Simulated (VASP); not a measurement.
# CdCO3 (R-3c) in VASP: notebook

The runs below take CdCO3 through relaxation of shape and atoms at fixed volume, with r2SCAN.

Program: VASP 6.6.1. These are calculated values, not measurements. Logs are shortened: lines on timing, memory, paths and dates and some standing lists are left out, and cuts for length are marked.

### Step 1. The cell of the first run

Symmetry: R-3c, No. 167, trigonal system. The conventional cell has a = 4.847 Å, b = 4.847 Å, c = 14.921 Å, α = 90.00°, β = 90.00°, γ = 120.00°. Within 2.9 Å of Cd (site symmetry -3) lie 6 O at 2.20 Å. Within 1.7 Å of C (site symmetry 32) lie 3 O at 1.26 Å. O (site symmetry 2) has 1 C at 1.26 Å within 1.7 Å.

### Step 2. Relaxation of shape and atoms at fixed volume, r2SCAN (10.12 Å³/atom)

POSCAR reads:

```
CdCO3
1.0
    2.4232669262      1.3990738122      4.9737050128
   -2.4232669262      1.3990738122      4.9737050128
    0.0000000000     -2.7981476244      4.9737050128
Cd C O
2 2 6
Direct
    0.0000000000      0.0000000000      0.0000000000
    0.5000000000      0.5000000000      0.5000000000
    0.2500000000      0.2500000000      0.2500000000
    0.7500000000      0.7500000000      0.7500000000
    0.5105534860      0.9894465140      0.2500000000
    0.2500000000      0.5105534860      0.9894465140
    0.9894465140      0.2500000000      0.5105534860
    0.4894465140      0.0105534860      0.7500000000
    0.7500000000      0.4894465140      0.0105534860
    0.0105534860      0.7500000000      0.4894465140
```

INCAR.step1 reads:

```
SYSTEM = CdCO3
ALGO = Normal
EDIFF = 1E-5
EDIFFG = -0.005
ENCUT = 660
GGA = PE
GGA_COMPAT = .False.
IBRION = 2
ISIF = 3
ISMEAR = 0
LASPH = .True.
LCHARG = .False.
LREAL = .False.
LWAVE = .True.
NELM = 120
NELMIN = 4
NSW = 100
PREC = Accurate
SIGMA = 0.02
```

INCAR.step2 reads:

```
SYSTEM = CdCO3
ALGO = Normal
EDIFF = 1E-7
EDIFFG = -0.01
ENCUT = 660
GGA_COMPAT = .False.
IBRION = 2
ISIF = 4
ISMEAR = 0
ISTART = 1
LASPH = .True.
LCHARG = .False.
LMIXTAU = .True.
LREAL = .False.
LWAVE = .False.
METAGGA = R2SCAN
NELM = 120
NELMIN = 4
NSW = 50
PREC = Accurate
SIGMA = 0.02
```

KPOINTS reads:

```
k-points
0
Gamma
  6 6 6
  0 0 0
```

Potentials or basis: VASP PAW PBE potentials, release 64 (Cd, C, O).

On the command line:

```
$ cat potpaw_PBE.64/Cd/POTCAR potpaw_PBE.64/C/POTCAR potpaw_PBE.64/O/POTCAR > POTCAR
$ cp INCAR.step1 INCAR
$ mpirun -np 1 vasp_std > vasp.out
$ cp INCAR.step2 INCAR
$ mpirun -np 1 vasp_std > vasp.out
```

OUTCAR:

```text
SYSTEM = CdCO3
   EDIFF = 1E-7
   EDIFFG = -0.01
   ENCUT = 660
   IBRION = 2
   ISIF = 4
   ISMEAR = 0
   ISTART = 1
   LASPH = .True.
   LREAL = .False.
   METAGGA = R2SCAN
   NELM = 120
   NELMIN = 4
   NSW = 50
   PREC = Accurate

 ion  position               nearest neighbor table
   1  0.000  0.000  0.000-   6 2.20   9 2.20   8 2.20   5 2.20   7 2.20  10 2.20   2 3.74   2 3.74
                             2 3.74   2 3.74   2 3.74   2 3.74
   2  0.500  0.500  0.500-   7 2.20  10 2.20   8 2.20   5 2.20   9 2.20   6 2.20   1 3.74   1 3.74
                             1 3.74   1 3.74   1 3.74   1 3.74
   3  0.250  0.250  0.250-   5 1.26   6 1.26   7 1.26
   4  0.750  0.750  0.750-   8 1.26   9 1.26  10 1.26
   5  0.511  0.989  0.250-   3 1.26   2 2.20   1 2.20
   6  0.250  0.511  0.989-   3 1.26   1 2.20   2 2.20
   7  0.989  0.250  0.511-   3 1.26   2 2.20   1 2.20
   8  0.489  0.011  0.750-   4 1.26   2 2.20   1 2.20
   9  0.750  0.489  0.011-   4 1.26   1 2.20   2 2.20
  10  0.011  0.750  0.489-   4 1.26   2 2.20   1 2.20

  LATTYP: Found a trigonal (rhomboedric) cell.
 ALAT       =     5.7067829538
 COS(alpha) =     0.6393800118

  Lattice vectors:

 A1 = (   2.4232669262,   1.3990738122,   4.9737050128)
 A2 = (  -2.4232669262,   1.3990738122,   4.9737050128)
 A3 = (   0.0000000000,  -2.7981476244,   4.9737050128)

Analysis of symmetry for initial positions (statically):
=====================================================================
 Subroutine PRICEL returns:
 Original cell was already a primitive cell.

 Routine SETGRP: Setting up the symmetry group for a
 trigonal (rhombohedral) supercell.

 Subroutine GETGRP returns: Found 12 space group operations
 (whereof  6 operations were pure point group operations)
 out of a pool of 12 trial point group operations.

The static configuration has the point symmetry S_6 .
 The point group associated with its full space group is D_3d.

Analysis of symmetry for dynamics (positions and initial velocities):
=====================================================================
 Subroutine PRICEL returns:
 Original cell was already a primitive cell.

 Routine SETGRP: Setting up the symmetry group for a
 trigonal (rhombohedral) supercell.

 Subroutine GETGRP returns: Found 12 space group operations
 (whereof  6 operations were pure point group operations)
 out of a pool of 12 trial point group operations.

The dynamic configuration has the point symmetry S_6 .
 The point group associated with its full space group is D_3d.

 Subroutine INISYM returns: Found 12 space group operations
 (whereof  6 operations are pure point group operations),
 and found     1 'primitive' translations

----------------------------------------------------------------------------------------

                                     Primitive cell

  volume of cell :     101.1750

  direct lattice vectors                    reciprocal lattice vectors
     2.423266926  1.399073812  4.973705013     0.206333027  0.119126429  0.067019120
    -2.423266926  1.399073812  4.973705013    -0.206333027  0.119126429  0.067019120
     0.000000000 -2.798147624  4.973705013     0.000000000 -0.238252857  0.067019120

  length of vectors
     5.706782954  5.706782954  5.706782954     0.247499468  0.247499468  0.247499468

  position of ions in fractional coordinates (direct lattice)
     0.000000000  0.000000000  0.000000000
     0.500000000  0.500000000  0.500000000
     0.250000000  0.250000000  0.250000000
     0.750000000  0.750000000  0.750000000
     0.510553486  0.989446514  0.250000000
     0.250000000  0.510553486  0.989446514
     0.989446514  0.250000000  0.510553486
     0.489446514  0.010553486  0.750000000
     0.750000000  0.489446514  0.010553486
     0.010553486  0.750000000  0.489446514

  ion indices of the primitive-cell ions
   primitive index   ion index
                 1           1
                 2           2
                 3           3
                 4           4
                 5           5
                 6           6
                 7           7
                 8           8
                 9           9
                10          10

----------------------------------------------------------------------------------------

 KPOINTS: k-points

Automatic generation of k-mesh.
 Grid dimensions read from file:
 generate k-points for:    6    6    6

 Generating k-lattice:

  Cartesian coordinates                     Fractional coordinates (reciprocal lattice)
     0.034388838  0.019854405  0.011169853     0.166666667 -0.000000000  0.000000000
    -0.034388838  0.019854405  0.011169853    -0.000000000  0.166666667  0.000000000
     0.000000000 -0.039708810  0.011169853     0.000000000  0.000000000  0.166666667

  Length of vectors
     0.041249911  0.041249911  0.041249911

  Shift w.r.t. Gamma in fractional coordinates (k-lattice)
     0.000000000  0.000000000  0.000000000

[... 24 lines left out ...]
   NGXF,Y,Z  is equivalent  to a cutoff of  27.97, 27.97, 27.97 a.u.
 SYSTEM =  CdCO3
   PREC   = accura    normal or accurate (medium, high low for compatibility)
   ISTART =      1    job   : 0-new  1-cont  2-samecut
   ICHARG =      0    charge: 1-file 2-atom 10-const
   ISPIN  =      1    spin polarized calculation?
   LNONCOLLINEAR =      F non collinear calculations
   LSORBIT =      F    spin-orbit coupling
   LASPH  =      T    aspherical Exc in radial PAW
   ENCUT  =  660.0 eV  48.51 Ry    6.96 a.u.  11.95 11.95 11.95*2*pi/ulx,y,z
   NELM   =    120;   NELMIN=  4; NELMDL=  0     # of ELM steps
   EDIFF  = 0.1E-06   stopping-criterion for ELM
   LREAL  =      F    real-space projection
   EDIFFG = -.1E-01   stopping-criterion for IOM
   NSW    =     50    number of steps for IOM
   IBRION =      2    ionic relax: 0-MD 1-quasi-New 2-CG
   NFREE  =      1    steps in history (QN), initial steepest desc. (CG)
   ISIF   =      4    stress and relaxation
   ISYM   =      2    0-nonsym 1-usesym 2-fastsym
   POTIM  = 0.5000    time-step for ionic-motion
   TEBEG  =    0.0;   TEEND  =   0.0 temperature during run
   PSTRESS=    0.0 pullay stress
   NELECT =      68.0000    total number of electrons
   NUPDOWN=      -1.0000    fix difference up-down
   EMIN   =  10.00;   EMAX   =-10.00  energy-range for DOS
   EFERMI =   0.00;   METHOD = LEGACY
   ISMEAR =     0;   SIGMA  =   0.02  broadening in eV -4-tet -1-fermi 0-gaus
   EFERMI_NEDOS =   21; number of points for ismear=-14 and -15
   IALGO  =     38    algorithm
   IMIX   =      4    mixing-type and parameters
     AMIX     =   0.40;   BMIX     =  1.00
     AMIX_MAG =   1.60;   BMIX_MAG =  1.00
  volume/ion in A,a.u.               =      10.12        68.28
  Fermi-wavevector in a.u.,A,eV,Ry     =   1.434014  2.709894 27.978971  2.056396
  Thomas-Fermi vector in A             =   2.553469
   LORBIT       =      0    0 simple, 1 ext, 2 COOP (PROOUT), +10 PAW based schemes
   METAGGA = R2SCAN    functional components
   LHFCALC =     F    Hartree Fock is set to
   AEXX    =    0.0000 exact exchange contribution
   IVDW    =     0    specifies the selected vdW correction
   LEPSILON=     F    determine dielectric tensor
   LRPA    =     F    only Hartree local field effects (RPA)
 conjugate gradient relaxation of ions
 non-spin polarized calculation
 Gauss-broadening in eV      SIGMA  =   0.02
  energy-cutoff  :      660.00
  volume of cell :      101.17
 maximum number of plane-waves:      3918
   NGX = 23   NGY = 23   NGZ = 23

--------------------------------------- Ionic step        1  -------------------------------------------

 number of electron      68.0000001 magnetization

 Free energy of the ion-electron system (eV)
  ---------------------------------------------------
  ext. energy  EPLUGINS =         0.00000000
  ---------------------------------------------------
  free energy    TOTEN  =      -109.94463511 eV

  energy without entropy =     -109.94463511  energy(sigma->0) =     -109.94463511

------------------------ aborting loop because EDIFF is reached ----------------------------------------

  FORCE on cell =-STRESS in cart. coord.  units (eV):
  Direction    XX          YY          ZZ          XY          YZ          ZX
  --------------------------------------------------------------------------------------
  -------------------------------------------------------------------------------------
  Total       15.6350244     15.6350244     10.0789882     -0.0000000      0.0000000      0.0000000
  in kB      247.5916470    247.5916470    159.6078927     -0.0000000      0.0000000      0.0000000
  external PRESSURE =     218.2637289 kB  Pullay stress =       0.0000000 kB
[... 337 lines left out ...]
  energy  without entropy=     -110.0141935407  energy(sigma->0) =     -110.01419354

--------------------------------------- Ionic step        9  -------------------------------------------

 number of electron      68.0000004 magnetization

 Free energy of the ion-electron system (eV)
  ---------------------------------------------------
  ext. energy  EPLUGINS =         0.00000000
  ---------------------------------------------------
  free energy    TOTEN  =      -110.01419008 eV

  energy without entropy =     -110.01419008  energy(sigma->0) =     -110.01419008

 E-fermi :   2.1079     XC(G=0): -11.8539

 val. band max:        1.9872142931   @ k =   0.5000   0.5000   0.0000
 cond. band min:       6.0344665293   @ k =   0.0000   0.0000   0.0000
 fundamental gap:      4.0472522362
 Fermi energy:         2.1078947561

 k-point     1 :       0.0000    0.0000    0.0000
  band No.  band energies     occupation
      1     -22.1029      2.00000
      2     -21.5772      2.00000
      3     -18.6370      2.00000
      4     -18.6370      2.00000
      5     -18.3559      2.00000
      6     -18.3559      2.00000
[... 1021 lines left out ...]
     39      10.1271      0.00000
     40      11.1176      0.00000

 [... further k-points ...]

------------------------ aborting loop because EDIFF is reached ----------------------------------------

  FORCE on cell =-STRESS in cart. coord.  units (eV):
  Direction    XX          YY          ZZ          XY          YZ          ZX
  --------------------------------------------------------------------------------------
  -------------------------------------------------------------------------------------
  Total       10.6451431     10.6451431     10.7024232      0.0000000      0.0000000      0.0000000
  in kB      168.5733542    168.5733542    169.4804257      0.0000000      0.0000000      0.0000000
  external PRESSURE =     168.8757114 kB  Pullay stress =       0.0000000 kB
[... 25 lines left out ...]
  FREE ENERGIE OF THE ION-ELECTRON SYSTEM (eV)
  ---------------------------------------------------
  free  energy   TOTEN  =      -110.0141900836 eV

  energy  without entropy=     -110.0141900836  energy(sigma->0) =     -110.01419008

 reached required accuracy - stopping structural energy minimisation
```

It took 89 min on 1 thread of Intel Xeon Platinum 8559C (Emerald Rapids), shared host; peak memory 0.48 GiB.

What came out:

```
Free energy                  : -110.0142 eV
Energy gained by relaxing    : 7.0 meV/atom
Ionic steps                  : 9
Pressure after relaxing      : 16.9 GPa
Largest force after relaxing : 0.009 eV/Å
Band gap on the k mesh       : 4.05 eV (least direct gap 4.83 eV)
```

Forces on the atoms (eV/Å):
```
Cd   0.000  0.000  0.000
Cd   0.000  0.000  0.000
C    0.000  0.000  0.000
C    0.000  0.000  0.000
O   -0.009  0.000  0.000
O    0.004 -0.007  0.000
O    0.004  0.007  0.000
O    0.009  0.000  0.000
O   -0.004  0.007  0.000
O   -0.004 -0.007  0.000
```

Stress tensor (GPa, compression positive):
```
16.86  0.00  0.00
 0.00 16.86  0.00
 0.00  0.00 16.95
```

Step by step:
```
step  energy change (eV)  largest force (eV/Å)  pressure (GPa)  volume (Å³)
   1              0.0000                1.0677           21.83       101.17
   2              0.4513                3.3070            9.39       101.17
   3             -0.0477                0.0988           18.45       101.17
   4             -0.0477                0.0769           18.51       101.17
   5             -0.0534                0.0683           18.29       101.17
   6             -0.0655                0.0417           17.59       101.17
   7             -0.0650                0.0120           16.15       101.17
   8             -0.0696                0.0100           16.92       101.17
   9             -0.0696                0.0086           16.89       101.17
```

Final structure:
```
CELL_PARAMETERS angstrom
2.46125 1.42100 4.82138
-2.46125 1.42100 4.82138
0.00000 -2.84201 4.82138
ATOMIC_POSITIONS crystal
Cd 0.00000 0.00000 0.00000
Cd 0.50000 0.50000 0.50000
C 0.25000 0.25000 0.25000
C 0.75000 0.75000 0.75000
O 0.50954 0.99046 0.25000
O 0.25000 0.50954 0.99046
O 0.99046 0.25000 0.50954
O 0.49046 0.00954 0.75000
O 0.75000 0.49046 0.00954
O 0.00954 0.75000 0.49046
```

Levels at points of the mesh, in eV from the valence-band top:
| k point | band 32 | band 33 | band 34 | band 35 | band 36 | band 37 |
| --- | --- | --- | --- | --- | --- | --- |
| (0.00, 0.00, 0.00) | -1.35 | -0.78 | -0.78 | 4.05 | 5.29 | 5.50 |
| (0.50, 0.00, 0.00) | -1.22 | -0.53 | -0.53 | 5.63 | 5.63 | 6.91 |
| (0.50, 0.50, 0.00) | -1.27 | -1.04 | 0.00 | 5.95 | 6.05 | 7.29 |
| (0.50, 0.50, 0.50) | -1.55 | -1.55 | -1.55 | 4.69 | 4.69 | 6.99 |

Caveat: the PAW data sets were made with another functional, which shifts forces and pressure a little. A k mesh can miss the band edges.

### Step 3. Relaxation of shape and atoms at fixed volume, r2SCAN (10.46 Å³/atom)

This run uses another cell than the first one, of 10.46 Å³/atom.

POSCAR reads:

```
CdCO3
1.0
    2.4286925513      1.4022062983      5.1203090206
   -2.4286925513      1.4022062983      5.1203090206
    0.0000000000     -2.8044125965      5.1203090206
Cd C O
2 2 6
Direct
    0.0000000000      0.0000000000      0.0000000000
    0.5000000000      0.5000000000      0.5000000000
    0.2500000000      0.2500000000      0.2500000000
    0.7500000000      0.7500000000      0.7500000000
    0.5107167440      0.9892832560      0.2500000000
    0.2500000000      0.5107167440      0.9892832560
    0.9892832560      0.2500000000      0.5107167440
    0.4892832560      0.0107167440      0.7500000000
    0.7500000000      0.4892832560      0.0107167440
    0.0107167440      0.7500000000      0.4892832560
```

INCAR.step1 reads:

```
ALGO     = Normal         # electronic algorithm
EDIFF    = 1E-5           # SCF threshold, eV
EDIFFG   = -0.005         # ionic threshold
ENCUT    = 660            # plane-wave cutoff, eV
GGA      = PE             # functional
GGA_COMPAT= False        
IBRION   = 2              # ionic algorithm
ISIF     = 3              # what is computed and relaxed
ISMEAR   = 0              # smearing method
KPAR     = 4            
LASPH    = True           # aspherical terms in the spheres
LCHARG   = False          # write CHGCAR
LREAL    = False          # projectors in reciprocal space
LWAVE    = True           # write WAVECAR
NELM     = 120            # most SCF steps
NELMIN   = 4            
NSW      = 100            # ionic steps
PREC     = Accurate       # precision mode
SIGMA    = 0.02           # smearing width, eV
```

INCAR.step2 reads:

```
ALGO     = Normal         # electronic algorithm
EDIFF    = 1E-7           # SCF threshold, eV
EDIFFG   = -0.01          # ionic threshold
ENCUT    = 660            # plane-wave cutoff, eV
GGA_COMPAT= False        
IBRION   = 2              # ionic algorithm
ISIF     = 4              # what is computed and relaxed
ISMEAR   = 0              # smearing method
ISTART   = 1            
KPAR     = 4            
LASPH    = True           # aspherical terms in the spheres
LCHARG   = False          # write CHGCAR
LMIXTAU  = True         
LREAL    = False          # projectors in reciprocal space
LWAVE    = False          # write WAVECAR
METAGGA  = R2SCAN         # meta-GGA
NELM     = 120            # most SCF steps
NELMIN   = 4            
NSW      = 50             # ionic steps
PREC     = Accurate       # precision mode
SIGMA    = 0.02           # smearing width, eV
```

KPOINTS reads:

```
k-points
0
Gamma
  6 6 6
```

Potentials or basis: VASP PAW PBE potentials, release 64 (Cd, C, O).

On the command line:

```
$ cat potpaw_PBE.64/Cd/POTCAR potpaw_PBE.64/C/POTCAR potpaw_PBE.64/O/POTCAR > POTCAR
$ cp INCAR.step1 INCAR
$ mpirun -np 4 vasp_std > vasp.out
$ cp INCAR.step2 INCAR
$ mpirun -np 4 vasp_std > vasp.out
```

It took 50 min on 4 MPI ranks of Intel Xeon 6975P-C (Granite Rapids), shared host; peak memory 0.52 GiB.

Results (log left out):

```
Free energy                  : -110.3367 eV
Energy gained by relaxing    : 6.2 meV/atom
Ionic steps                  : 8
Pressure after relaxing      : 12.0 GPa
Largest force after relaxing : 0.007 eV/Å
Band gap on the k mesh       : 3.93 eV (least direct gap 4.73 eV)
```

Forces in eV/Å, atoms in the order of the input:
```
Cd   0.000  0.000  0.000
Cd   0.000  0.000  0.000
C    0.000  0.000  0.000
C    0.000  0.000  0.000
O   -0.007  0.000  0.000
O    0.003 -0.006  0.000
O    0.003  0.006  0.000
O    0.007  0.000  0.000
O   -0.003  0.006  0.000
O   -0.003 -0.006  0.000
```

Step by step:
| step | energy change (eV) | largest force (eV/Å) | pressure (GPa) | volume (Å³) |
| --- | --- | --- | --- | --- |
| 1 | 0.0000 | 1.0589 | 16.28 | 104.62 |
| 2 | 0.4202 | 3.1473 | 4.38 | 104.62 |
| 3 | -0.0470 | 0.0810 | 13.00 | 104.62 |
| 4 | -0.0470 | 0.0597 | 13.06 | 104.62 |
| 5 | -0.0509 | 0.0527 | 12.91 | 104.62 |
| 6 | -0.0590 | 0.0315 | 12.44 | 104.62 |
| 7 | -0.0589 | 0.0113 | 11.46 | 104.62 |
| 8 | -0.0617 | 0.0065 | 11.97 | 104.62 |

Final structure:
```yaml
crystal:
  lattice:
    - [2.46028, 1.42044, 4.98969]
    - [-2.46028, 1.42044, 4.98969]
    - [0.00000, -2.84088, 4.98969]
  atoms:
    - { symbol: Cd, position: [0.00000, 0.00000, 0.00000] }
    - { symbol: Cd, position: [0.50000, 0.50000, 0.50000] }
    - { symbol: C, position: [0.25000, 0.25000, 0.25000] }
    - { symbol: C, position: [0.75000, 0.75000, 0.75000] }
    - { symbol: O, position: [0.51034, 0.98966, 0.25000] }
    - { symbol: O, position: [0.25000, 0.51034, 0.98966] }
    - { symbol: O, position: [0.98966, 0.25000, 0.51034] }
    - { symbol: O, position: [0.48966, 0.01034, 0.75000] }
    - { symbol: O, position: [0.75000, 0.48966, 0.01034] }
    - { symbol: O, position: [0.01034, 0.75000, 0.48966] }
```

Levels at points of the mesh, in eV from the valence-band top:
```
           k point  band 32  band 33  band 34  band 35  band 36  band 37
(0.00, 0.00, 0.00)    -1.36    -0.80    -0.80     3.93     5.22     5.52
(0.50, 0.00, 0.00)    -1.24    -0.49    -0.49     5.66     5.66     6.77
(0.50, 0.50, 0.00)    -1.14    -1.05     0.00     5.97     6.00     7.13
(0.50, 0.50, 0.50)    -1.55    -1.55    -1.55     4.56     4.56     6.91
```

Caveat: the PAW data sets were made with another functional, which shifts forces and pressure a little. A k mesh can miss the band edges.
